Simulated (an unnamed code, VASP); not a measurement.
## Ti5Ge4 (Pnma): VASP beside the unnamed code

One calculation is typed for both programs; each brings its own data sets. How far apart do they land? Of the first pair: The structure shown is the start of the unnamed-code relaxation below; VASP solves that cell, so the two are compared at the walk's first step.

Program: the unnamed code. Level of theory: plane waves, with VASP 6.6.1 beside it; PBEsol. Results are calculated unless marked as measured.

## (1) The starting structure

The structure is orthorhombic, space group Pnma (No. 62). The conventional cell has a = 6.654 Å, b = 12.793 Å, c = 6.758 Å, α = 90.00°, β = 90.00°, γ = 90.00°. Ti has 6 Ge at 2.56 to 2.74 Å nearest. Ti has 6 Ge at 2.52 to 2.68 Å nearest. Nearest to Ti lie 7 Ge at 2.65 to 2.92 Å. Nearest to Ge lie 1 Ge at 2.53 Å and 8 Ti at 2.56 to 2.85 Å. Ge has 1 Ge at 2.53 Å and 8 Ti at 2.55 to 2.80 Å nearest. Ge has 8 Ti at 2.52 to 2.92 Å and 1 Ge at 2.81 Å nearest. Farther neighbours are not listed.

## (2) the unnamed code: relaxation, PBEsol

The unnamed code runs on its default PAW (the set named soft_2) files.

The two programs are compared at the cell with which this relaxation starts, whose forces are those of its first step.

input.yaml

```yaml
crystal:
  lattice:
    - [6.6539589, 0.0, 0.0]
    - [0.0, 12.7933911, 0.0]
    - [0.0, 0.0, 6.7582136]
  atoms:
    - { symbol: Ti, position: [0.82641737, 0.75, 0.49660284] }
    - { symbol: Ti, position: [0.32641737, 0.75, 0.00339716] }
    - { symbol: Ti, position: [0.17358263, 0.25, 0.50339716] }
    - { symbol: Ti, position: [0.67358263, 0.25, 0.99660284] }
    - { symbol: Ti, position: [0.64915692, 0.62567272, 0.16601825] }
    - { symbol: Ti, position: [0.14915692, 0.87432728, 0.33398175] }
    - { symbol: Ti, position: [0.35084308, 0.12567272, 0.83398175] }
    - { symbol: Ti, position: [0.85084308, 0.37432728, 0.66601825] }
    - { symbol: Ti, position: [0.35084308, 0.37432728, 0.83398175] }
    - { symbol: Ti, position: [0.85084308, 0.12567272, 0.66601825] }
    - { symbol: Ti, position: [0.64915692, 0.87432728, 0.16601825] }
    - { symbol: Ti, position: [0.14915692, 0.62567272, 0.33398175] }
    - { symbol: Ti, position: [0.48577957, 0.593754, 0.67810755] }
    - { symbol: Ti, position: [0.98577957, 0.906246, 0.82189245] }
    - { symbol: Ti, position: [0.51422043, 0.093754, 0.32189245] }
    - { symbol: Ti, position: [0.01422043, 0.406246, 0.17810755] }
    - { symbol: Ti, position: [0.51422043, 0.406246, 0.32189245] }
    - { symbol: Ti, position: [0.01422043, 0.093754, 0.17810755] }
    - { symbol: Ti, position: [0.48577957, 0.906246, 0.67810755] }
    - { symbol: Ti, position: [0.98577957, 0.593754, 0.82189245] }
    - { symbol: Ge, position: [0.68234004, 0.75, 0.84835624] }
    - { symbol: Ge, position: [0.18234004, 0.75, 0.65164376] }
    - { symbol: Ge, position: [0.31765996, 0.25, 0.15164376] }
    - { symbol: Ge, position: [0.81765996, 0.25, 0.34835624] }
    - { symbol: Ge, position: [0.4532749, 0.75, 0.38907738] }
    - { symbol: Ge, position: [0.9532749, 0.75, 0.11092262] }
    - { symbol: Ge, position: [0.5467251, 0.25, 0.61092262] }
    - { symbol: Ge, position: [0.0467251, 0.25, 0.88907738] }
    - { symbol: Ge, position: [0.69303339, 0.46033092, 0.96293437] }
    - { symbol: Ge, position: [0.19303339, 0.03966908, 0.53706563] }
    - { symbol: Ge, position: [0.30696661, 0.96033092, 0.03706563] }
    - { symbol: Ge, position: [0.80696661, 0.53966908, 0.46293437] }
    - { symbol: Ge, position: [0.30696661, 0.53966908, 0.03706563] }
    - { symbol: Ge, position: [0.80696661, 0.96033092, 0.46293437] }
    - { symbol: Ge, position: [0.69303339, 0.03966908, 0.96293437] }
    - { symbol: Ge, position: [0.19303339, 0.46033092, 0.53706563] }
basis:
  ecutwfc: 420
  xc_grid: 2
hamiltonian:
  xc: pbesol
kpoints:
  mp_grid: { grid: [6, 3, 6] }
scf:
  occupations: { method: fermi_dirac, width: 0.05 }
  max_iter: 150
output:
  forces: true
  stress: true
relax:
  f_tol: 0.01
  max_steps: 60
  cell: {}
checkpoint:
  write: "../pbesol.run"
  compress: false
  write_wavefunctions: false
  write_every: 100000
```

Launch:

```bash
$ dft run input.yaml --threads 8 --pin off --max-ram 13189MiB --backend cpu --events-out ev --progress --plain --runs-dir out
```

Numbers of over 12 decimals in the logs are rounded to 6 here.

Log:

```text
Engine: dft, x86_64-unknown-linux-gnu
Pseudopotentials: kind: paw
Pseudopotential: Ti, paw, valence charge 12, recommended cutoff 420 eV (normal), Ti.paw
Pseudopotential: Ge, paw, valence charge 14, recommended cutoff 420 eV (normal), Ge.paw
Functional definition: PBEsol
  exchange = pbesol_x
  correlation = pbesol_c
Crystal: 36 atoms, lattice volume = 575.304 Å³
Basis set: ecut = 420 eV, 11223 PW (Γ), exchange–correlation on 90×180×96 points (8 copies of the dense FFT grid, shifted against one another)
Bands: 279, of which v1, the nominal top of the filled ones, is band 232 counted from 1 (231 counted from 0)
Symmetry: 8 space group operations
Space group: Pnma (ITA 62), of the structure as read, at distance tolerance 8.3e-5 Å
k-points: 32 of 108
Non-local potential: Ti, projectors of the file, l = 0: 3, l = 1: 2, l = 2: 3, l = 3: 1
Non-local potential: Ge, projectors of the file, l = 0: 2, l = 1: 2, l = 2: 3, l = 3: 1
PAW form: soft (Blöchl's): semilocal exchange-correlation on the pseudo side does not see the compensation charge
PAW frozen core: Ti, regenerated for the run's functional, and the local potential with it (the file was generated under x = pbe(κ = 0.804, μ = 0.219515), c = pbe(β = 0.066725))
PAW frozen core: Ge, regenerated for the run's functional, and the local potential with it (the file was generated under x = pbe(κ = 0.804, μ = 0.219515), c = pbe(β = 0.066725))
PAW one-centre angular grid: Ti, 590 points (default); XC on 64 Gauss nodes
PAW one-centre angular grid: Ge, 590 points (default); XC on 64 Gauss nodes
Initial density: superposition of atomic densities (neutral atoms: chi_scale 0, normalization atom), corrected by the library's trained network
Initial wavefunctions: pseudopotential atomic-orbital guess
Functional: x = pbesol(κ = 0.804, μ = 0.123457), c = pbesol(β = 0.046)
SCF iter   1: F=—  HF=-117561.755633 eV  |F-HF|=—  |Δ(HF+E_count)|=         —  Δρ=6.96e-3  dr2=3.27e-1  ethr=1.77e-3  ⟨swp⟩=6.0  Hψ=34287  notcnv=0  defer=76
preconditioner: auto → Kerker (q_TF=auto, 2.632 Å⁻¹)  [metal: Δε(μ)=0.013 eV  Ē_g=15.841 eV  σ=0.050 eV  W_gap=0.06  n_scr=174 (ndim 8)  ℏωp=27.0 eV  f_vac=0.000  D(μ)=19.60/eV (n_scr^D=150)]
SCF iter   2: F=—  HF=-117561.701880 eV  |F-HF|=—  |Δ(HF+E_count)|=   5.38e-2  Δρ=2.70e-3  dr2=5.65e-2  ethr=7.05e-5  ⟨swp⟩=2.0  Hψ=11944  notcnv=0  defer=480
SCF iter   3: F=—  HF=-117561.696240 eV  |F-HF|=—  |Δ(HF+E_count)|=   5.64e-3  Δρ=8.08e-4  dr2=4.95e-3  ethr=1.22e-5  ⟨swp⟩=2.0  Hψ=9862  notcnv=0  defer=480
SCF iter   4: F=—  HF=-117561.695672 eV  |F-HF|=—  |Δ(HF+E_count)|=   5.68e-4  Δρ=2.63e-4  dr2=5.30e-4  ethr=1.07e-6  ⟨swp⟩=2.0  Hψ=13314  notcnv=0  defer=480
SCF iter   5: F=—  HF=-117561.695457 eV  |F-HF|=—  |Δ(HF+E_count)|=   2.16e-4  Δρ=1.05e-4  dr2=1.17e-4  ethr=1.14e-7  ⟨swp⟩=2.0  Hψ=13317  notcnv=0  defer=480
SCF iter   6: F=—  HF=-117561.695423 eV  |F-HF|=—  |Δ(HF+E_count)|=   3.36e-5  Δρ=2.67e-5  dr2=5.03e-6  ethr=2.53e-8  ⟨swp⟩=2.0  Hψ=10783  notcnv=0  defer=480
SCF iter   7: F=—  HF=-117561.695433 eV  |F-HF|=—  |Δ(HF+E_count)|=   1.03e-5  Δρ=7.37e-6  dr2=4.68e-7  ethr=1.08e-9  ⟨swp⟩=2.0  Hψ=10649  notcnv=0  defer=480
SCF iter   8: F=-117561.695433 eV  HF=-117561.695433 eV  |F-HF|=5.08e-8  |Δ(HF+E_count)|=   7.92e-8  Δρ=2.31e-6  dr2=4.62e-8  ethr=2.16e-11  ⟨swp⟩=4.0  Hψ=26235  notcnv=0
SCF 1 converged in 8 iterations: F = -117561.695433 eV  dr2 = 4.62e-8
  greatest PAW one-centre occupation: 0.999 electrons in one spin orbital (limit 2), on the Ti atom at site 3 (counted from 0), in its partial waves of l = 0
relax step   1: F+E_penalty+E_count = -117561.69543317 eV  Δ(F+E_penalty+E_count) = +0.000e0 eV  max|allowed force component| = 1.132e-1 eV/Å  Δτ_max = 0.0000 Å  P = -3.089 GPa  Ω = 575.304 Å³  (8 SCF iters, dr2 threshold 1.00e-7 eV, accepted)
Crystal: 36 atoms, lattice volume = 554.684 Å³
Basis set: ecut = 420 eV, 10781 PW (Γ), exchange–correlation on 90×180×96 points (8 copies of the dense FFT grid, shifted against one another)
Initial density: handed on by an earlier stage of this run
Initial wavefunctions: those handed on with the density
iter 1 solved again at ethr=1.52e-4 eV; its pass at ethr=3.10e-3 eV (dr2=7.07e-1 eV) is discarded
SCF iter   1: F=—  HF=-117561.842118 eV  |F-HF|=—  |Δ(HF+E_count)|=         —  Δρ=6.11e-3  dr2=7.06e-1  ethr=1.52e-4  ⟨swp⟩=5.4  Hψ=35001  notcnv=0  defer=6
preconditioner: auto → Kerker (q_TF=auto, 2.648 Å⁻¹)  [metal: Δε(μ)=0.001 eV  Ē_g=15.892 eV  σ=0.050 eV  W_gap=0.01  n_scr=166 (ndim 8)  ℏωp=27.5 eV  f_vac=0.000  D(μ)=19.21/eV (n_scr^D=150)]
SCF iter   2: F=—  HF=-117561.799801 eV  |F-HF|=—  |Δ(HF+E_count)|=   4.23e-2  Δρ=3.18e-3  dr2=2.23e-1  ethr=1.52e-4  ⟨swp⟩=3.5  Hψ=10029  notcnv=0  defer=13
SCF iter   3: F=—  HF=-117561.777125 eV  |F-HF|=—  |Δ(HF+E_count)|=   2.27e-2  Δρ=5.94e-4  dr2=3.57e-3  ethr=4.80e-5  ⟨swp⟩=2.2  Hψ=10779  notcnv=0  defer=32
[...]
iter 1 solved again at ethr=1.32e-8 eV; its pass at ethr=3.10e-3 eV (dr2=6.14e-5 eV) is discarded
SCF iter   1: F=—  HF=-117561.830185 eV  |F-HF|=—  |Δ(HF+E_count)|=         —  Δρ=1.46e-5  dr2=2.31e-7  ethr=1.32e-8  ⟨swp⟩=3.5  Hψ=55393  notcnv=0
[...]
SCF converged after 6 iterations
Free energy (F): -117561.830268 eV
Harris-Foulkes:  -117561.830268 eV  (|F-HF|=0.00e0)
Internal energy: -117561.667167 eV  (E = F + TS)
E sigma→0 (E₀):  -117561.748717 eV
Entropy (-TS):   -0.163101 eV (-4.531 meV/atom)
Fermi energy:    14.228908 eV
--- Per-component energies (eV) ---
  E_band       = -3980.512188
  E_kinetic    = 7291.809137
  E_local      = -48264.379258  (includes V_loc(G=0)·N_el)
  E_nonlocal   = 6921.092379
  E_hartree    = 21014.369186
  E_xc         = -3175.061093
  E_vxc        = -3520.911278  (∫ρ·V_xc dr)
  E_paw        = -52124.247480  (= ΣΔE_a)
  E_vpaw       = -8436.868465  (= ΣTr[D̂ρ^β])
  E_aug_tail   = 0.006890  (compensation charges beyond the density's cutoff)
  E_ewald      = -49242.731593
  E_core_change = 17.474666  (= ΣΔE_core)
  E_smearing   = -0.163101  (= −TS)
  E_closure    = -0.000000  (closes the sum)
  Σ components = -117561.830268   (vs F -117561.830268, Δ=0.00e0)
--- Forces (eV/Å), atoms counted from 1 ---
  atom   1  Ti    -0.00008635     0.00000000    -0.00367774
  atom   2  Ti    -0.00008635    -0.00000000     0.00367774
  atom   3  Ti     0.00008635    -0.00000000     0.00367774
  atom   4  Ti     0.00008635     0.00000000    -0.00367774
  atom   5  Ti     0.00102300     0.00045993     0.00578532
  atom   6  Ti     0.00102300    -0.00045993    -0.00578532
  atom   7  Ti    -0.00102300     0.00045993    -0.00578532
  atom   8  Ti    -0.00102300    -0.00045993     0.00578532
  atom   9  Ti    -0.00102300    -0.00045993    -0.00578532
  atom  10  Ti    -0.00102300     0.00045993     0.00578532
  atom  11  Ti     0.00102300    -0.00045993     0.00578532
  atom  12  Ti     0.00102300     0.00045993    -0.00578532
  atom  13  Ti     0.00260513     0.00035221     0.00015900
  atom  14  Ti     0.00260513    -0.00035221    -0.00015900
  atom  15  Ti    -0.00260513     0.00035221    -0.00015900
  atom  16  Ti    -0.00260513    -0.00035221     0.00015900
  atom  17  Ti    -0.00260513    -0.00035221    -0.00015900
  atom  18  Ti    -0.00260513     0.00035221     0.00015900
  atom  19  Ti     0.00260513    -0.00035221     0.00015900
  atom  20  Ti     0.00260513     0.00035221    -0.00015900
  atom  21  Ge     0.00080584     0.00000000     0.00489186
  atom  22  Ge     0.00080584    -0.00000000    -0.00489186
  atom  23  Ge    -0.00080584    -0.00000000    -0.00489186
  atom  24  Ge    -0.00080584     0.00000000     0.00489186
[...]
atom  29  Ge    -0.00754389    -0.00022174    -0.00028787
  atom  30  Ge    -0.00754389     0.00022174     0.00028787
  atom  31  Ge     0.00754389    -0.00022174     0.00028787
  atom  32  Ge     0.00754389     0.00022174    -0.00028787
  atom  33  Ge     0.00754389     0.00022174     0.00028787
  atom  34  Ge     0.00754389    -0.00022174    -0.00028787
  atom  35  Ge    -0.00754389     0.00022174    -0.00028787
  atom  36  Ge    -0.00754389    -0.00022174     0.00028787
  max |Σ_I F_I| component: 2.60e-18 eV/Å
--- Stress (GPa, compression-positive) ---
       -0.022877      -0.000000       0.000000
       -0.000000       0.003310      -0.000000
        0.000000      -0.000000      -0.022277
  P = ⅓ Tr σ = -0.0139 GPa (-0.139 kbar)
--- Relaxed structure (4 steps of the walk, 4 accepted, 1 SCFs on fresh bases) ---
  F+E_penalty+E_count = -117561.83026755 eV   max|allowed force component| = 7.544e-3 eV/Å   (the final SCF, on the basis selected at the relaxed cell)
  cell:  # Å, volume = 562.2934 Å³
    - [6.603828, 0, 0]
    - [0, 12.709059, 0]
    - [0, 0, 6.699676]
  atoms:
    - { symbol: Ti, position: [0.827413, 0.750000, 0.494802] }
    - { symbol: Ti, position: [0.327413, 0.750000, 0.00519843] }
    - { symbol: Ti, position: [0.172587, 0.250000, 0.505198] }
    - { symbol: Ti, position: [0.672587, 0.250000, 0.994802] }
    - { symbol: Ti, position: [0.649400, 0.626106, 0.166158] }
    - { symbol: Ti, position: [0.149400, 0.873894, 0.333842] }
    - { symbol: Ti, position: [0.350600, 0.126106, 0.833842] }
    - { symbol: Ti, position: [0.850600, 0.373894, 0.666158] }
    - { symbol: Ti, position: [0.350600, 0.373894, 0.833842] }
    - { symbol: Ti, position: [0.850600, 0.126106, 0.666158] }
    - { symbol: Ti, position: [0.649400, 0.873894, 0.166158] }
    - { symbol: Ti, position: [0.149400, 0.626106, 0.333842] }
    - { symbol: Ti, position: [0.486205, 0.593500, 0.677880] }
    - { symbol: Ti, position: [0.986205, 0.906500, 0.822120] }
    - { symbol: Ti, position: [0.513795, 0.093500, 0.322120] }
    - { symbol: Ti, position: [0.013795, 0.406500, 0.177880] }
    - { symbol: Ti, position: [0.513795, 0.406500, 0.322120] }
    - { symbol: Ti, position: [0.013795, 0.093500, 0.177880] }
    - { symbol: Ti, position: [0.486205, 0.906500, 0.677880] }
    - { symbol: Ti, position: [0.986205, 0.593500, 0.822120] }
    - { symbol: Ge, position: [0.682623, 0.750000, 0.846946] }
    - { symbol: Ge, position: [0.182623, 0.750000, 0.653054] }
    - { symbol: Ge, position: [0.317377, 0.250000, 0.153054] }
    - { symbol: Ge, position: [0.817377, 0.250000, 0.346946] }
    - { symbol: Ge, position: [0.454413, 0.750000, 0.390200] }
    - { symbol: Ge, position: [0.954413, 0.750000, 0.109800] }
    - { symbol: Ge, position: [0.545587, 0.250000, 0.609800] }
    - { symbol: Ge, position: [0.045587, 0.250000, 0.890200] }
    - { symbol: Ge, position: [0.692026, 0.460199, 0.963429] }
    - { symbol: Ge, position: [0.192026, 0.039801, 0.536571] }
    - { symbol: Ge, position: [0.307974, 0.960199, 0.036571] }
    - { symbol: Ge, position: [0.807974, 0.539801, 0.463429] }
    - { symbol: Ge, position: [0.307974, 0.539801, 0.036571] }
    - { symbol: Ge, position: [0.807974, 0.960199, 0.463429] }
    - { symbol: Ge, position: [0.692026, 0.039801, 0.963429] }
    - { symbol: Ge, position: [0.192026, 0.460199, 0.536571] }
```

Elapsed: 2 min, on 8 threads of Intel Xeon 6975P-C (Granite Rapids), shared host; peak memory 8.3 GiB.

## (3) VASP: single point, PBEsol, start cell, pair 1

The same cell, functional, mesh and smearing now go to VASP, with its own data sets.

Lines of VASP's logs that name or quote its potential files are left out.

INCAR

```
SYSTEM = Ti5Ge4
PREC = Accurate
ENCUT = 410
EDIFF = 1E-06
NELM = 120
ISMEAR = -1
SIGMA = 0.05
LREAL = Auto
ALGO = Normal
GGA = PS
NBANDS = 272
LASPH = .TRUE.
LORBIT = 11
LWAVE = .FALSE.
LCHARG = .FALSE.
ISIF = 2
GGA_COMPAT = .FALSE.
KPAR = 4
```

POSCAR

```
Ti5Ge4
1.0
    6.6539590000      0.0000000000      0.0000000000
    0.0000000000     12.7933910000      0.0000000000
    0.0000000000      0.0000000000      6.7582140000
Ti Ge
20 16
Direct
    0.8264174006      0.7500000000      0.4966028007
    0.3264174006      0.7500000000      0.0033971993
    0.1735826746      0.2500000000      0.5033971993
    0.6735826746      0.2500000000      0.9966028007
    0.6491569531      0.6256727204      0.1660182705
    0.1491569531      0.8743272797      0.3339817295
    0.3508431221      0.1256727204      0.8339817295
    0.8508431221      0.3743272797      0.6660182705
    0.3508431221      0.3743272797      0.8339817295
    0.8508431221      0.1256727204      0.6660182705
    0.6491569531      0.8743272797      0.1660182705
    0.1491569531      0.6256727204      0.3339817295
    0.4857795938      0.5937539938      0.6781075592
    0.9857795938      0.9062460062      0.8218924408
    0.5142204814      0.0937539938      0.3218924408
    0.0142204814      0.4062460062      0.1781075592
    0.5142204814      0.4062460062      0.3218924408
    0.0142204814      0.0937539938      0.1781075592
    0.4857795938      0.9062460062      0.6781075592
    0.9857795938      0.5937539938      0.8218924408
    0.6823400926      0.7500000000      0.8483562373
    0.1823400926      0.7500000000      0.6516437627
    0.3176599826      0.2500000000      0.1516437627
    0.8176599826      0.2500000000      0.3483562373
    0.4532749601      0.7500000000      0.3890773509
    0.9532749601      0.7500000000      0.1109226491
    0.5467251151      0.2500000000      0.6109226491
    0.0467251151      0.2500000000      0.8890773509
    0.6930334257      0.4603309045      0.9629343640
    0.1930334257      0.0396690956      0.5370656360
    0.3069666495      0.9603309045      0.0370656360
    0.8069666495      0.5396690956      0.4629343640
    0.3069666495      0.5396690956      0.0370656360
    0.8069666495      0.9603309045      0.4629343640
    0.6930334257      0.0396690956      0.9629343640
    0.1930334257      0.4603309045      0.5370656360
```

KPOINTS

```
Automatic mesh
0
Gamma
6 3 6
0 0 0
```

The projector-augmented-wave data sets are Ti_sv and Ge_d (PBE family, release 64).

Launch:

```bash
$ mpirun -np 4 vasp_std
```

Log:

```text
[banner, memory and clock lines left out]
running    4 mpi-ranks, on    1 nodes
[...]
|                                                                             |
|               ----> ADVICE to this user running VASP <----                  |
|                                                                             |
|     You enforced a specific xc type in the INCAR file but a different       |
|     [... a line on the potential file left out ...]
|     I HOPE YOU KNOW WHAT YOU ARE DOING!                                     |
|                                                                             |

 LDA part: xc-table for (Slater+PW92), standard interpolation
 POSCAR, INCAR and KPOINTS ok, starting setup
[...]
entering main loop
       N       E                     dE             d eps       ncg     rms          rms(c)
DAV:   1     0.798782603402E+04    0.79878E+04   -0.15388E+05 18432   0.350E+03
DAV:   2     0.169830808517E+04   -0.62895E+04   -0.61441E+04 17408   0.999E+02
DAV:   3     0.802912866445E+02   -0.16180E+04   -0.15514E+04 17664   0.336E+02
DAV:   4    -0.273230557980E+03   -0.35352E+03   -0.34153E+03 24128   0.129E+02
[...]
DAV:  16    -0.273351528468E+03   -0.59918E-05   -0.68541E-05 23464   0.330E-02    0.178E-02
DAV:  17    -0.273351520072E+03    0.83957E-05   -0.16724E-05 20096   0.127E-02    0.721E-03
DAV:  18    -0.273351520725E+03   -0.65321E-06   -0.40547E-06 15608   0.610E-03
   1 F= -.27335152E+03 E0= -.27326720E+03  d E =-.168640E+00
```

From OUTCAR (step 3):

```text
  Total      -12.4659908    -12.0745974    -12.7625969      0.0000000      0.0000000     -0.0000000
  in kB      -34.7167970    -33.6267976    -35.5428215      0.0000000      0.0000000     -0.0000000
  external PRESSURE =     -34.6288054 kB  Pullay stress =       0.0000000 kB

 POSITION                                       TOTAL-FORCE (eV/Angst)
 -----------------------------------------------------------------------------------
      5.49895      9.59504      3.35615        -0.001313     -0.000000     -0.122686
      2.17197      9.59504      0.02296        -0.001313     -0.000000      0.122686
      1.15501      3.19835      3.40207         0.001313     -0.000000      0.122686
      4.48199      3.19835      6.73526         0.001313     -0.000000     -0.122686
      4.31946      8.00448      1.12199        -0.039190      0.058495      0.020153
      0.99248     11.18561      2.25712        -0.039190     -0.058495     -0.020153
      2.33450      1.60778      5.63623         0.039190      0.058495     -0.020153
      5.66148      4.78892      4.50109         0.039190     -0.058495      0.020153
      2.33450      4.78892      5.63623         0.039190     -0.058495     -0.020153
      5.66148      1.60778      4.50109         0.039190      0.058495      0.020153
      4.31946     11.18561      1.12199        -0.039190     -0.058495      0.020153
      0.99248      8.00448      2.25712        -0.039190      0.058495     -0.020153
      3.23236      7.59613      4.58280         0.006900      0.022505      0.012080
      6.55934     11.59396      5.55452         0.006900     -0.022505     -0.012080
[...]
-----------------------------------------------------------------------------------
    total drift:                               -0.000410     -0.000011     -0.003484

  FREE ENERGIE OF THE ION-ELECTRON SYSTEM (eV)
  ---------------------------------------------------
  free  energy   TOTEN  =      -273.3515207252 eV

  energy  without entropy=     -273.1828804401  energy(sigma->0) =     -273.26720058

[... 3 further parts left out ...]
[key lines of the parts left out:]
E-fermi :   8.5947
```

The run ends at a pressure of -3.46 GPa, with forces up to 0.12 eV/Å.

(Continued in part 2 of 2.)

[Lines on the potential files, build, host, timing and source positions are cut from VASP's logs without a mark.]

[Logs are printed without paths, hosts, clocks, repeated set-up lines and the standing remarks that a program may print on its own settings, such as how far it seeks lower states.]

[Hosts, paths, dates, database ids (printed as entryN), source tags and the programs' standing remarks are cut or masked in the printed files.]

[VASP runs that did not converge can be left out without a line of their own.]
